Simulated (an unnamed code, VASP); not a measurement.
## Cross-check of KSrCeSbO6 between VASP and the unnamed code

Aim: how closely do two programs agree when they are given the same cell, functional and k mesh? The cell is taken from a series of runs on this material, whose earlier steps may have relaxed, scaled, displaced or heated it; both programs get it as it stands.

Main program and level: unnamed code; plane waves, with VASP 6.6.1 beside it; HSE06.

## Step 1: Starting point

Symmetry: I-4m2, No. 119, tetragonal system. The conventional cell has a = 5.985 Å, b = 5.985 Å, c = 8.337 Å, α = 90.00°, β = 90.00°, γ = 90.00°. Nearest to K lie 12 O at 2.97 to 2.99 Å. Nearest to Sr lie 12 O at 2.97 to 2.99 Å. Nearest to Ce lie 6 O at 2.18 to 2.22 Å. Nearest to Sb lie 6 O at 1.99 to 2.01 Å. Nearest to O lie 1 Sb at 2.01 Å and 1 Ce at 2.22 Å and 2 Sr at 2.97 Å and 2 K at 2.97 Å. O has 1 Sb at 1.99 Å and 1 Ce at 2.18 Å and 2 Sr at 2.99 Å and 2 K at 2.99 Å nearest. Farther neighbours and most contacts between anions are not listed.

## Step 2: unnamed code: single point, HSE06

The unnamed code runs on its PAW soft_1 files.

A single point takes one fixed geometry, so differences don't come from the geometry; what else differs is listed under the comparison.

Input file input.yaml:

```yaml
crystal:
  lattice:
    - [0.0, 4.23216437, 4.1686819044]
    - [4.23216437, 0.0, 4.1686819044]
    - [4.23216437, 4.23216437, 0.0]
  atoms:
    - { symbol: K, position: [0.75, 0.75, 0.75] }
    - { symbol: Sr, position: [0.25, 0.25, 0.25] }
    - { symbol: Ce, position: [0.0, 0.0, 0.0] }
    - { symbol: Sb, position: [0.5, 0.5, 0.5] }
    - { symbol: O, position: [0.7371714556, 0.2628285444, 0.2628285444] }
    - { symbol: O, position: [0.2628285444, 0.7371714556, 0.7371714556] }
    - { symbol: O, position: [0.7383416659, 0.7383416659, 0.2616583341] }
    - { symbol: O, position: [0.2616583341, 0.2616583341, 0.7383416659] }
    - { symbol: O, position: [0.2628285444, 0.7371714556, 0.2628285444] }
    - { symbol: O, position: [0.7371714556, 0.2628285444, 0.7371714556] }
kpoints:
  mp_grid: { grid: [4, 4, 4] }
  band_path:
    path:
      - [0.0, 0.0, 0.0]
      - [-0.5, -0.5, 0.0]
      - [-0.375, -0.375, 0.25]
      - [-0.375, 0.0, 0.375]
      - [0.0, 0.0, 0.5]
      - [-0.5, -0.25, 0.25]
    npoints: 1
hamiltonian:
  xc: hse06
  pseudopotentials: { kind: paw, paw: { folder: soft_1 } }
scf:
  occupations: { method: fixed }
  n_extra_bands: 7
output:
  eigenvalues: true
```

Run with:

```
$ dft run input.yaml --threads 2 --pin off --max-ram 92160MiB --backend cuda --events-out ev --progress --plain --runs-dir out --devices 1 --max-vram 13GiB
```

Numbers of over 12 decimals in the logs are rounded to 6 here.

Output:

```text
scf.n_extra_bands = 7 over 41 filled bands (N_el = 82.0): the run solves 48 bands
GPUs: using 1 of 1 available (devices: 1).
Engine: dft, x86_64-unknown-linux-gnu
Pseudopotentials: kind: paw
Pseudopotential: K, paw, valence charge 9, recommended cutoff 420 eV (normal), soft_1/K.paw
Pseudopotential: Sr, paw, valence charge 10, recommended cutoff 420 eV (normal), soft_1/Sr.paw
Pseudopotential: Ce, paw, valence charge 12, recommended cutoff 420 eV (normal), soft_1/Ce.paw
Pseudopotential: Sb, paw, valence charge 15, recommended cutoff 420 eV (normal), soft_1/Sb.paw
Pseudopotential: O, paw, valence charge 6, recommended cutoff 420 eV (normal), soft_1/O.paw
Functional definition: HSE06
  parameter a = 0.25
  parameter omega = 0.11/bohr
  exchange = pbe_x - a*pbe_x_sr(omega) + a*exact_x_sr(omega)
  correlation = pbe_c
davidson cushion auto → on  (no smearing: the cushion is to keep the highest requested band from converging to the state above it; pin scf.eigensolver.cushion to override)
device memory: the entry about to start is reckoned to put 2.0 GiB on a device that reports 43.8 GiB free (of which the cap on the GPU budget leaves the run 13.0 GiB)
GPU FFT provider: cuFFT
GPU libraries: cuBLAS 13.8.2, cuFFT 12.4.0, cuSOLVER 12.3.4
Crystal: 10 atoms, lattice volume = 149.332 Å³
Basis set: ecut = 420 eV, 2869 PW (Γ)
Bands: 48, of which v1, the nominal top of the filled ones, is band 41 counted from 1 (40 counted from 0)
Symmetry: 8 space group operations
Space group: I-4m2 (ITA 119), of the structure as read, at distance tolerance 5.3e-5 Å
k-points: 13 of 64 (time reversal used)
Non-local potential: K, projectors of the file, l = 0: 3, l = 1: 2, l = 2: 2
Non-local potential: Sr, projectors of the file, l = 0: 3, l = 1: 2, l = 2: 2
Non-local potential: Ce, projectors of the file, l = 0: 3, l = 1: 2, l = 2: 2, l = 3: 3
Non-local potential: Sb, projectors of the file, l = 0: 2, l = 1: 2, l = 2: 2, l = 3: 1
Non-local potential: O, projectors of the file, l = 0: 2, l = 1: 2, l = 2: 1
PAW form: soft (Blöchl's): semilocal exchange-correlation on the pseudo side does not see the compensation charge
PAW frozen core: K, regenerated for the run's functional, and the local potential with it (the file was generated under x = pbe(κ = 0.804, μ = 0.219515), c = pbe(β = 0.066725))
PAW frozen core: Sr, regenerated for the run's functional, and the local potential with it (the file was generated under x = pbe(κ = 0.804, μ = 0.219515), c = pbe(β = 0.066725))
PAW frozen core: Ce, regenerated for the run's functional, and the local potential with it (the file was generated under x = pbe(κ = 0.804, μ = 0.219515), c = pbe(β = 0.066725))
PAW frozen core: Sb, regenerated for the run's functional, and the local potential with it (the file was generated under x = pbe(κ = 0.804, μ = 0.219515), c = pbe(β = 0.066725))
PAW frozen core: O, regenerated for the run's functional, and the local potential with it (the file was generated under x = pbe(κ = 0.804, μ = 0.219515), c = pbe(β = 0.066725))
PAW one-centre angular grid: K, 110 points (default); XC on 64 Gauss nodes
PAW one-centre angular grid: Sr, 110 points (default); XC on 64 Gauss nodes
PAW one-centre angular grid: Ce, 590 points (default); XC on 64 Gauss nodes
PAW one-centre angular grid: Sb, 590 points (default); XC on 64 Gauss nodes
PAW one-centre angular grid: O, 110 points (default); XC on 96 Gauss nodes
Initial density: superposition of atomic densities (chi_scale 0.1, normalization cell, long waves kept (reshape's long-wave potential 0.01 eV rms))
Initial wavefunctions: pseudopotential atomic-orbital guess
GPU buffer pool allocated for 72000 grid points (all kernels)
GPU transforms: local potential and band sums: pruned to the plane-wave sphere, on 40×40×45
Functional: x = pbe(κ = 0.804, μ = 0.219515), c = pbe(β = 0.066725), warm-up for x = pbe(κ = 0.804, μ = 0.219515) + 0.25 (exact − pbe) at short range (hse, ω = 0.207870 Å⁻¹), c = pbe(β = 0.066725); HSE06 as pw.x's `hse` composes it (authors' and Libxc's form: `xc: wpbeh`)
SCF iter   1: F=—  HF=-21561.009629 eV  |F-HF|=—  |Δ(HF+E_count)|=         —  Δρ=1.60e-1  dr2=8.08e1  ethr=1.00e-1  ⟨swp⟩=3.1  Hψ=1893  notcnv=0
preconditioner: auto → none  [insulator: Δε(μ)=0.020 eV  Ē_g=11.178 eV  n_scr=42 (ndim 8)  ℏωp=26.5 eV  f_vac=0.000]
SCF iter   2: F=—  HF=-21600.110884 eV  |F-HF|=—  |Δ(HF+E_count)|=    3.91e1  Δρ=1.98e-1  dr2=1.10e2  ethr=9.86e-2  ⟨swp⟩=6.0  Hψ=1932  notcnv=0  defer=70
SCF iter   3: F=—  HF=-21567.402046 eV  |F-HF|=—  |Δ(HF+E_count)|=    3.27e1  Δρ=1.14e-1  dr2=3.22e1  ethr=9.86e-2  ⟨swp⟩=5.0  Hψ=1542  notcnv=0  defer=5
iter 4 solved again at ethr=1.62e-3 eV; its pass at ethr=3.93e-2 eV (dr2=1.33e0 eV) is discarded
[...]
SCF iter   7: F=—  HF=-21556.112638 eV  |F-HF|=—  |Δ(HF+E_count)|=   2.91e-2  Δρ=1.50e-2  dr2=5.08e-1  ethr=9.45e-4  ⟨swp⟩=2.0  Hψ=1378  notcnv=0
SCF iter   8: F=—  HF=-21556.063981 eV  |F-HF|=—  |Δ(HF+E_count)|=   4.87e-2  Δρ=4.04e-3  dr2=2.77e-2  ethr=6.19e-4  ⟨swp⟩=4.0  Hψ=1546  notcnv=0  defer=35
SCF iter   9: F=—  HF=-21556.065704 eV  |F-HF|=—  |Δ(HF+E_count)|=   1.72e-3  Δρ=4.34e-3  dr2=3.94e-2  ethr=3.38e-5  ⟨swp⟩=3.1  Hψ=1410  notcnv=0
[...]
GPU FFT provider: cuFFT
GPU libraries: cuBLAS 13.8.2, cuFFT 12.4.0, cuSOLVER 12.3.4
Initial density: handed on by an earlier stage of this run
Initial wavefunctions: those handed on with the density
GPU buffer pool allocated for 72000 grid points (all kernels)
GPU transforms: local potential and band sums: pruned to the plane-wave sphere, on 40×40×45
Functional: x = pbe(κ = 0.804, μ = 0.219515) + 0.25 (exact − pbe) at short range (hse, ω = 0.207870 Å⁻¹), c = pbe(β = 0.066725); HSE06 as pw.x's `hse` composes it (authors' and Libxc's form: `xc: wpbeh`)
Exchange kernel: α = 0.2500, screened, ω = 0.2079 Å⁻¹, Wigner–Seitz truncation, v(0) = 1046.5992 eV·Å³, q-mesh 4×4×4, nearest image of the exchange supercell L = 23.76 Å, pair-density grid 24×24×24, without the augmentation charges, whose exchange is taken in its separable form by FFT convolution over the k-point mesh (sized by the pseudopotential files, 36×36×36 at the most), smooth part of the exact exchange by density-matrix convolution in up to 5.59 GiB of GPU memory as planned if the GPU has room (build and FFT work areas not counted)
Frozen-core exchange: fock
SCF iter   1: F=—  HF=-21566.195675 eV  |F-HF|=—  |Δ(HF+E_count)|=         —  Δρ=2.69e-2  dr2=1.85e0  ethr=7.57e-7  ⟨swp⟩=12.5  Hψ=4095  notcnv=0
preconditioner: auto → none  [insulator: Δε(μ)=5.697 eV  Ē_g=14.515 eV  n_scr=42 (ndim 8)  ℏωp=24.7 eV  f_vac=0.012]
[...]
SCF iter   6: F=—  HF=-21565.770691 eV  |F-HF|=—  |Δ(HF+E_count)|=   4.82e-4  Δρ=2.16e-4  dr2=1.87e-4  ethr=7.57e-7  ⟨swp⟩=4.4  Hψ=1813  notcnv=0
SCF iter   7: F=—  HF=-21565.772021 eV  |F-HF|=—  |Δ(HF+E_count)|=   1.33e-3  Δρ=2.15e-4  dr2=7.46e-5  ethr=5.04e-8  ⟨swp⟩=5.0  Hψ=2519  notcnv=0
SCF iter   8: F=-21565.771963 eV  HF=-21565.772008 eV  |F-HF|=4.52e-5  |Δ(HF+E_count)|=   1.22e-5  Δρ=1.46e-4  dr2=4.84e-5  ethr=5.04e-8  ⟨swp⟩=4.0  Hψ=1913  notcnv=0
SCF 2 stopped early in 8 iterations: F = -21565.771963 eV  dr2 = 4.84e-5
hybrid outer 1: dexx = +7.530e-2 eV, tail = 2.97e-4 eV
GPU FFT provider: cuFFT
GPU libraries: cuBLAS 13.8.2, cuFFT 12.4.0, cuSOLVER 12.3.4
GPU buffer pool allocated for 72000 grid points (all kernels)
GPU transforms: local potential and band sums: pruned to the plane-wave sphere, on 40×40×45
Exchange kernel: α = 0.2500, screened, ω = 0.2079 Å⁻¹, Wigner–Seitz truncation, v(0) = 1046.5992 eV·Å³, q-mesh 4×4×4, nearest image of the exchange supercell L = 23.76 Å, pair-density grid 24×24×24, without the augmentation charges, whose exchange is taken in its separable form by FFT convolution over the k-point mesh (sized by the pseudopotential files, 36×36×36 at the most), smooth part of the exact exchange by density-matrix convolution in up to 5.59 GiB of GPU memory as planned if the GPU has room (build and FFT work areas not counted)
Frozen-core exchange: fock
SCF iter   1: F=—  HF=-21565.771114 eV  |F-HF|=—  |Δ(HF+E_count)|=         —  Δρ=9.79e-5  dr2=3.17e-5  ethr=1.81e-6  ⟨swp⟩=3.0  Hψ=1401  notcnv=0
preconditioner: auto → none  [insulator: Δε(μ)=3.897 eV  Ē_g=12.751 eV  n_scr=42 (ndim 8)  ℏωp=24.7 eV  f_vac=0.016]
SCF iter   2: F=—  HF=-21565.771117 eV  |F-HF|=—  |Δ(HF+E_count)|=   2.80e-6  Δρ=9.27e-5  dr2=1.71e-5  ethr=3.38e-8  ⟨swp⟩=4.0  Hψ=1998  notcnv=0
iter 3 solved again at ethr=7.53e-10 eV; its pass at ethr=1.60e-8 eV (dr2=6.17e-7 eV) is discarded
SCF iter   3: F=—  HF=-21565.771115 eV  |F-HF|=—  |Δ(HF+E_count)|=   2.69e-6  Δρ=2.52e-5  dr2=1.83e-6  ethr=7.53e-10  ⟨swp⟩=3.8  Hψ=3139  notcnv=0
eigensolver tolerance schedule calibrated: the retry pair's looser diagonalisation under-reported the residual by θ = 0.14 (0.10/decade); ethr = c·dr2/N_el runs at the constant in force after the calibration composes with the one it found (an armed cap, an earlier calibration), c = 9.5e-2
SCF iter   4: F=—  HF=-21565.771123 eV  |F-HF|=—  |Δ(HF+E_count)|=   8.49e-6  Δρ=4.29e-5  dr2=4.88e-6  ethr=7.53e-10  ⟨swp⟩=5.0  Hψ=2120  notcnv=0
SCF iter   5: F=—  HF=-21565.771122 eV  |F-HF|=—  |Δ(HF+E_count)|=   9.08e-7  Δρ=1.53e-5  dr2=4.42e-7  ethr=7.53e-10  ⟨swp⟩=4.2  Hψ=1826  notcnv=0
SCF iter   6: F=-21565.771122 eV  HF=-21565.771122 eV  |F-HF|=1.86e-8  |Δ(HF+E_count)|=   8.61e-8  Δρ=4.83e-6  dr2=4.35e-8  ethr=4.52e-10  ⟨swp⟩=2.9  Hψ=1396  notcnv=0
SCF 3 converged in 6 iterations: F = -21565.771122 eV  dr2 = 4.35e-8
hybrid outer 2: dexx = +8.539e-6 eV, tail = 2.04e-7 eV, Δε = 3.93e-3 eV (about 1.19e-4 eV left of the loop's levels)
device memory: the entry about to start is reckoned to put 1.1 GiB on a device that reports 43.8 GiB free (of which the cap on the GPU budget leaves the run 13.0 GiB)
NSCF: frozen V_eff on 6 k-points
hybrid SCF converged: 2 outer / 14 inner (+11 warm-up), last move |dexx| = 8.54e-6 eV, tail = 2.04e-7 eV
Stability not checked: this state was not tested for a lower state beside it, because the functional holds exact exchange (a hybrid, or Hartree-Fock), whose exchange loop this test does not read (fock_operator; see scf.lower_state_search)
Free energy (F): -21565.771122 eV
Frozen-core exchange: fock
Harris-Foulkes:  -21565.771122 eV  (|F-HF|=1.86e-8)
Internal energy: -21565.771122 eV  (E = F + TS)
E sigma→0 (E₀):  -21565.771122 eV
Fermi energy:    6.986918 eV
--- Per-component energies (eV) ---
  E_band       = -489.883825
  E_kinetic    = 1916.654547
  E_local      = -5268.850302  (includes V_loc(G=0)·N_el)
  E_nonlocal   = 1030.332331
  E_hartree    = 1950.814791
  E_xc         = -796.143019
  E_vxc        = -908.964086  (∫ρ·V_xc dr)
  E_exx        = -230.294606  (= α·E_x^exact, valence–valence)
  E_paw        = -14542.844233  (= ΣΔE_a)
  E_vpaw       = -700.102614  (= ΣTr[D̂ρ^β])
  E_aug_tail   = 0.004652  (compensation charges beyond the density's cutoff)
  E_ewald      = -5624.655567
  E_core_change = -0.789716  (= ΣΔE_core)
  E_smearing   = -0.000000  (= −TS)
  E_closure    = -0.000000  (closes the sum)
  Σ components = -21565.771122   (vs F -21565.771122, Δ=-3.64e-12)
--- Band table (eV; the first three rows and the last of 13) ---
  k-point 0: bands = [... 37 lower, 5.8667, 6.9529, 6.9529, 6.9869, 10.9646, 11.1626, 11.1739, 11.1739, ... 3 higher]
  k-point 1: bands = [... 37 lower, 5.9704, 6.7420, 6.7432, 6.7844, 10.9695, 11.0866, 11.1419, 11.1497, ... 3 higher]
  k-point 2: bands = [... 37 lower, 6.2303, 6.4359, 6.5246, 6.5382, 10.8891, 10.9759, 11.1223, 11.1278, ... 3 higher]
  k-point 12: bands = [... 37 lower, 5.8421, 5.9173, 5.9173, 6.9418, 10.9792, 11.1027, 11.1027, 11.1712, ... 3 higher]
```

Run time: 43 s. Hardware: 1 × NVIDIA H100 80GB HBM3 (shared by up to 6 runs) with 2 threads of AMD EPYC 7R13 (Zen 3), shared host; peak memory 1.4 GiB.

Reading the cycles: dr2 is the Hartree energy of the density residual (eV), the measure of convergence; HF is the Harris–Foulkes estimate of the energy, which meets the free energy F at convergence.

[end of part 1 of 2]

[Lines on the potential files, build, host, timing and source positions are cut from VASP's logs without a mark.]

[Logs are printed without paths, hosts, clocks, repeated set-up lines and the standing remarks that a program may print on its own settings, such as how far it seeks lower states.]

[Hosts, paths, dates, database ids (printed as entryN), source tags and the programs' standing remarks are cut or masked in the printed files.]

[VASP runs that did not converge can be left out without a line of their own.]
